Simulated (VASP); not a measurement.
# CaMg (Pm-3m) in VASP: single point with PBEsol

Aim: the single point of CaMg with PBEsol.

Everything below comes from runs of VASP 6.6.1. Logs are shortened: lines on timing, memory, paths and dates and some standing lists are left out, and cuts for length are marked.

### Step 1. The cell of the first run

Symmetry: Pm-3m, No. 221, cubic system. The conventional cell has a = 3.966 Å, b = 3.966 Å, c = 3.966 Å, α = 90.00°, β = 90.00°, γ = 90.00°. Within 4.5 Å of Ca (site symmetry m-3m) lie 8 Mg at 3.43 Å and 6 Ca at 3.97 Å. Mg (site symmetry m-3m) has 8 Ca at 3.43 Å and 6 Mg at 3.97 Å within 4.5 Å.

### Step 2. Single point, PBEsol

Contents of INCAR:

```
SYSTEM = CaMg
  PREC = Accurate
  ENCUT = 600
  EDIFF = 1E-6
  ISMEAR = 1
  SIGMA = 0.01
  LREAL = .FALSE.
  LASPH = .TRUE.
  NELM = 120
  ALGO = Normal
  ISIF = 2
  LWAVE = .FALSE.
  LCHARG = .TRUE.
  GGA = PS
  LELF = .TRUE.
  LVHAR = .TRUE.
  NBANDS = 62
  GGA_COMPAT = .FALSE.
```

Contents of KPOINTS:

```
regular mesh
0
G
  2 2 2
  0 0 0
```

Contents of POSCAR:

```
CaMg
1.0
    7.9322760000      0.0000000000      0.0000000000
    0.0000000000      7.9322760000      0.0000000000
    0.0000000000      0.0000000000      7.9322760000
Ca Mg
8 8
Direct
    0.0000000000      0.0000000000      0.0000000000
    0.0000000000      0.0000000000      0.5000000000
    0.0000000000      0.5000000000      0.0000000000
    0.0000000000      0.5000000000      0.5000000000
    0.5000000000      0.0000000000      0.0000000000
    0.5000000000      0.0000000000      0.5000000000
    0.5000000000      0.5000000000      0.0000000000
    0.5000000000      0.5000000000      0.5000000000
    0.2500000000      0.2500000000      0.2500000000
    0.2500000000      0.2500000000      0.7500000000
    0.2500000000      0.7500000000      0.2500000000
    0.2500000000      0.7500000000      0.7500000000
    0.7500000000      0.2500000000      0.2500000000
    0.7500000000      0.2500000000      0.7500000000
    0.7500000000      0.7500000000      0.2500000000
    0.7500000000      0.7500000000      0.7500000000
```

Potentials or basis: VASP PAW PBE potentials, release 64 (Ca_sv, Mg).

Started as:

```
> cat potpaw_PBE.64/Ca_sv/POTCAR potpaw_PBE.64/Mg/POTCAR > POTCAR
> mpirun -np 1 vasp_std > vasp.out
```

OUTCAR:

```text
SYSTEM = CaMg
   PREC = Accurate
   ENCUT = 600
   EDIFF = 1E-6
   ISMEAR = 1
   LREAL = .FALSE.
   LASPH = .TRUE.
   NELM = 120
   ISIF = 2
   GGA = PS

 ion  position               nearest neighbor table
   1  0.000  0.000  0.000-
   2  0.000  0.000  0.500-
   3  0.000  0.500  0.000-
   4  0.000  0.500  0.500-
   5  0.500  0.000  0.000-
   6  0.500  0.000  0.500-
[... 8 lines left out ...]
  15  0.750  0.750  0.250-
  16  0.750  0.750  0.750-

  LATTYP: Found a simple cubic cell.
 ALAT       =     7.9322760000

  Lattice vectors:

 A1 = (   7.9322760000,   0.0000000000,   0.0000000000)
 A2 = (   0.0000000000,   7.9322760000,   0.0000000000)
 A3 = (   0.0000000000,   0.0000000000,   7.9322760000)

Analysis of symmetry for initial positions (statically):
=====================================================================
 Subroutine PRICEL returns following result:

  LATTYP: Found a simple cubic cell.
 ALAT       =     3.9661380000

  Lattice vectors:

 A1 = (   3.9661380000,   0.0000000000,   0.0000000000)
 A2 = (   0.0000000000,   3.9661380000,   0.0000000000)
 A3 = (   0.0000000000,   0.0000000000,   3.9661380000)

   8 primitive cells build up your supercell.

 Routine SETGRP: Setting up the symmetry group for a
 simple cubic supercell.

 Subroutine GETGRP returns: Found 48 space group operations
 (whereof 48 operations were pure point group operations)
 out of a pool of 48 trial point group operations.

The static configuration has the point symmetry O_h .

Analysis of symmetry for dynamics (positions and initial velocities):
=====================================================================
 Subroutine PRICEL returns following result:

  LATTYP: Found a simple cubic cell.
 ALAT       =     3.9661380000

  Lattice vectors:

 A1 = (   3.9661380000,   0.0000000000,   0.0000000000)
 A2 = (   0.0000000000,   3.9661380000,   0.0000000000)
 A3 = (   0.0000000000,   0.0000000000,   3.9661380000)

   8 primitive cells build up your supercell.

 Routine SETGRP: Setting up the symmetry group for a
 simple cubic supercell.

 Subroutine GETGRP returns: Found 48 space group operations
 (whereof 48 operations were pure point group operations)
 out of a pool of 48 trial point group operations.

The dynamic configuration has the point symmetry O_h .

 Subroutine INISYM returns: Found 48 space group operations
 (whereof 48 operations are pure point group operations),
 and found     8 'primitive' translations

----------------------------------------------------------------------------------------

                                     Primitive cell

  volume of cell :      62.3883

  direct lattice vectors                    reciprocal lattice vectors
     3.966138000  0.000000000  0.000000000     0.252134444  0.000000000  0.000000000
     0.000000000  3.966138000  0.000000000     0.000000000  0.252134444  0.000000000
     0.000000000  0.000000000  3.966138000     0.000000000  0.000000000  0.252134444

  length of vectors
     3.966138000  3.966138000  3.966138000     0.252134444  0.252134444  0.252134444

  position of ions in fractional coordinates (direct lattice)
     0.000000000  0.000000000  0.000000000
     0.500000000  0.500000000  0.500000000

  ion indices of the primitive-cell ions
   primitive index   ion index
                 1           1
                 2           9

----------------------------------------------------------------------------------------

 KPOINTS: regular mesh

Automatic generation of k-mesh.
 Grid dimensions read from file:
 generate k-points for:    2    2    2

 Generating k-lattice:

  Cartesian coordinates                     Fractional coordinates (reciprocal lattice)
     0.063033611  0.000000000  0.000000000     0.500000000  0.000000000  0.000000000
     0.000000000  0.063033611  0.000000000     0.000000000  0.500000000  0.000000000
     0.000000000  0.000000000  0.063033611     0.000000000  0.000000000  0.500000000

  Length of vectors
     0.063033611  0.063033611  0.063033611

  Shift w.r.t. Gamma in fractional coordinates (k-lattice)
     0.000000000  0.000000000  0.000000000

 Subroutine IBZKPT returns following result:
 ===========================================

 Found      4 irreducible k-points:

 Following reciprocal coordinates:
            Coordinates               Weight
  0.000000  0.000000  0.000000      1.000000
  0.500000  0.000000  0.000000      3.000000
  0.500000  0.500000  0.000000      3.000000
  0.500000  0.500000  0.500000      1.000000
   k-points           NKPTS =      4   k-points in BZ     NKDIM =      4   number of bands    NBANDS=     62
   number of dos      NEDOS =    301   number of ions     NIONS =     16
   total plane-waves  NPLWV = 262144
   dimension x,y,z NGX =    64 NGY =   64 NGZ =   64
   dimension x,y,z NGXF=   128 NGYF=  128 NGZF=  128
   ions per type =               8   8
   NGX,Y,Z   is equivalent  to a cutoff of  13.41, 13.41, 13.41 a.u.
   NGXF,Y,Z  is equivalent  to a cutoff of  26.83, 26.83, 26.83 a.u.
 SYSTEM =  CaMg
   PREC   = accura    normal or accurate (medium, high low for compatibility)
   ISTART =      0    job   : 0-new  1-cont  2-samecut
   ICHARG =      2    charge: 1-file 2-atom 10-const
   ISPIN  =      1    spin polarized calculation?
   LNONCOLLINEAR =      F non collinear calculations
   LSORBIT =      F    spin-orbit coupling
   LASPH  =      T    aspherical Exc in radial PAW
   ENCUT  =  600.0 eV  44.10 Ry    6.64 a.u.  15.84 15.84 15.84*2*pi/ulx,y,z
   NELM   =    120;   NELMIN=  2; NELMDL= -5     # of ELM steps
   EDIFF  = 0.1E-05   stopping-criterion for ELM
   LREAL  =      F    real-space projection
   EDIFFG = 0.1E-04   stopping-criterion for IOM
   NSW    =      0    number of steps for IOM
   IBRION =     -1    ionic relax: 0-MD 1-quasi-New 2-CG
   NFREE  =      0    steps in history (QN), initial steepest desc. (CG)
   ISIF   =      2    stress and relaxation
   ISYM   =      2    0-nonsym 1-usesym 2-fastsym
   POTIM  = 0.5000    time-step for ionic-motion
   TEBEG  =    0.0;   TEEND  =   0.0 temperature during run
   PSTRESS=    0.0 pullay stress
   NELECT =      96.0000    total number of electrons
   NUPDOWN=      -1.0000    fix difference up-down
   EMIN   =  10.00;   EMAX   =-10.00  energy-range for DOS
   EFERMI =   0.00;   METHOD = LEGACY
   ISMEAR =     1;   SIGMA  =   0.01  broadening in eV -4-tet -1-fermi 0-gaus
   EFERMI_NEDOS =   21; number of points for ismear=-14 and -15
   IALGO  =     38    algorithm
   IMIX   =      4    mixing-type and parameters
     AMIX     =   0.40;   BMIX     =  1.00
     AMIX_MAG =   1.60;   BMIX_MAG =  1.00
  volume/ion in A,a.u.               =      31.19       210.51
  Fermi-wavevector in a.u.,A,eV,Ry     =   0.945005  1.785800 12.150471  0.893034
  Thomas-Fermi vector in A             =   2.072865
   LORBIT       =      0    0 simple, 1 ext, 2 COOP (PROOUT), +10 PAW based schemes
   GGA     = PS    functional components
   LHFCALC =     F    Hartree Fock is set to
   AEXX    =    0.0000 exact exchange contribution
   IVDW    =     0    specifies the selected vdW correction
   LEPSILON=     F    determine dielectric tensor
   LRPA    =     F    only Hartree local field effects (RPA)
 non-spin polarized calculation
 Methfessel and Paxton  Order N= 1 SIGMA  =   0.01
  energy-cutoff  :      600.00
  volume of cell :      499.11
 maximum number of plane-waves:     16663
 NGX is ok and might be reduce to    64
   NGX = 31   NGY = 31   NGZ = 31

 number of electron      96.0000004 magnetization

 Free energy of the ion-electron system (eV)
  ---------------------------------------------------
  ext. energy  EPLUGINS =         0.00000000
  ---------------------------------------------------
  free energy    TOTEN  =       -31.38285255 eV

  energy without entropy =      -31.38247605  energy(sigma->0) =      -31.38272705

 E-fermi :   2.3320     XC(G=0):  -8.2353

 val. band max:        2.3262100382   @ k =   0.5000   0.5000   0.0000
 cond. band min:       2.3400093671   @ k =   0.5000   0.5000   0.0000
 fundamental gap:      0.0137993289
 Fermi energy:         2.3319529444

 k-point     1 :       0.0000    0.0000    0.0000
  band No.  band energies     occupation
      1     -39.2236      2.00000
      2     -39.2195      2.00000
      3     -39.2195      2.00000
      4     -39.2195      2.00000
      5     -39.2155      2.00000
      6     -39.2155      2.00000
[... 52 lines left out ...]
     59       3.8734      0.00000
     60       3.8734      0.00000

 k-point     2 :       0.5000    0.0000    0.0000
  band No.  band energies     occupation
      1     -39.2215      2.00000
      2     -39.2215      2.00000
      3     -39.2175      2.00000
      4     -39.2175      2.00000
      5     -39.2175      2.00000
      6     -39.2175      2.00000
[... 52 lines left out ...]
     59       3.7431      0.00000
     60       3.7431      0.00000

 k-point     3 :       0.5000    0.5000    0.0000
  band No.  band energies     occupation
      1     -39.2195      2.00000
      2     -39.2195      2.00000
      3     -39.2195      2.00000
      4     -39.2195      2.00000
      5     -39.2155      2.00000
      6     -39.2155      2.00000
[... 52 lines left out ...]
     59       4.1315      0.00000
     60       4.1331      0.00000

 k-point     4 :       0.5000    0.5000    0.5000
  band No.  band energies     occupation
      1     -39.2175      2.00000
      2     -39.2175      2.00000
      3     -39.2175      2.00000
      4     -39.2175      2.00000
      5     -39.2175      2.00000
      6     -39.2175      2.00000
[... 52 lines left out ...]
     59       3.4399      0.00000
     60       3.4399      0.00000
 [bands above 60 left out]

------------------------ aborting loop because EDIFF is reached ----------------------------------------

  FORCE on cell =-STRESS in cart. coord.  units (eV):
  Direction    XX          YY          ZZ          XY          YZ          ZX
  --------------------------------------------------------------------------------------
  -------------------------------------------------------------------------------------
  Total       -2.4491549     -2.4491549     -2.4491549     -0.0000000      0.0000000     -0.0000000
  in kB       -7.8620061     -7.8620061     -7.8620061     -0.0000000      0.0000000     -0.0000000
  external PRESSURE =      -7.8620061 kB  Pullay stress =       0.0000000 kB

 VOLUME and BASIS-vectors are now :
 -----------------------------------------------------------------------------
  energy-cutoff  :      600.00
  volume of cell :      499.11
      direct lattice vectors                 reciprocal lattice vectors
     7.932276000  0.000000000  0.000000000     0.126067222  0.000000000  0.000000000
     0.000000000  7.932276000  0.000000000     0.000000000  0.126067222  0.000000000
     0.000000000  0.000000000  7.932276000     0.000000000  0.000000000  0.126067222

 POSITION                                       TOTAL-FORCE (eV/Angst)
 -----------------------------------------------------------------------------------
      0.00000      0.00000      0.00000        -0.000000      0.000000     -0.000000
      0.00000      0.00000      3.96614        -0.000000     -0.000000     -0.000000
      0.00000      3.96614      0.00000        -0.000000      0.000000     -0.000000
      0.00000      3.96614      3.96614        -0.000000     -0.000000     -0.000000
      3.96614      0.00000      0.00000        -0.000000     -0.000000      0.000000
      3.96614      0.00000      3.96614        -0.000000      0.000000      0.000000
[... 8 lines left out ...]
      5.94921      5.94921      1.98307         0.000000      0.000000      0.000000
      5.94921      5.94921      5.94921         0.000000     -0.000000      0.000000
 -----------------------------------------------------------------------------------
    total drift:                                0.000000      0.000000      0.000000

  FREE ENERGIE OF THE ION-ELECTRON SYSTEM (eV)
  ---------------------------------------------------
  free  energy   TOTEN  =       -31.3828525460 eV

  energy  without entropy=      -31.3824760511  energy(sigma->0) =      -31.38272705
```

Run time: 2.5 min. Hardware: 1 thread of Intel Xeon 6975P-C (Granite Rapids), shared host; peak memory 0.59 GiB.

What came out:

- Free energy: -31.3829 eV
- Pressure: -0.8 GPa
- Band gap on the k mesh: zero (bands 48 and 49 overlap by 0.70 eV)

Levels at points of the mesh, in eV from the Fermi level:
| k point | band 45 | band 46 | band 47 | band 48 | band 49 | band 50 | band 51 | band 52 | band 53 | band 54 |
| --- | --- | --- | --- | --- | --- | --- | --- | --- | --- | --- |
| (0.00, 0.00, 0.00) | -0.53 | -0.53 | -0.53 | -0.53 | -0.51 | -0.51 | -0.51 | 0.08 | 0.08 | 0.08 |
| (0.50, 0.00, 0.00) | -0.52 | -0.52 | -0.52 | -0.52 | -0.42 | -0.42 | 0.77 | 0.77 | 0.77 | 0.77 |
| (0.50, 0.50, 0.00) | -0.01 | -0.01 | -0.01 | -0.01 | 0.01 | 0.01 | 0.01 | 0.01 | 0.43 | 0.43 |
| (0.50, 0.50, 0.50) | 0.18 | 0.18 | 0.18 | 0.18 | 0.18 | 0.18 | 0.18 | 0.18 | 0.18 | 0.18 |

Caveat: the k points lie up to 0.40 Å⁻¹ apart, too coarse for converged energies and pressures of a metal; the PAW data sets were made with another functional, which shifts forces and pressure a little.
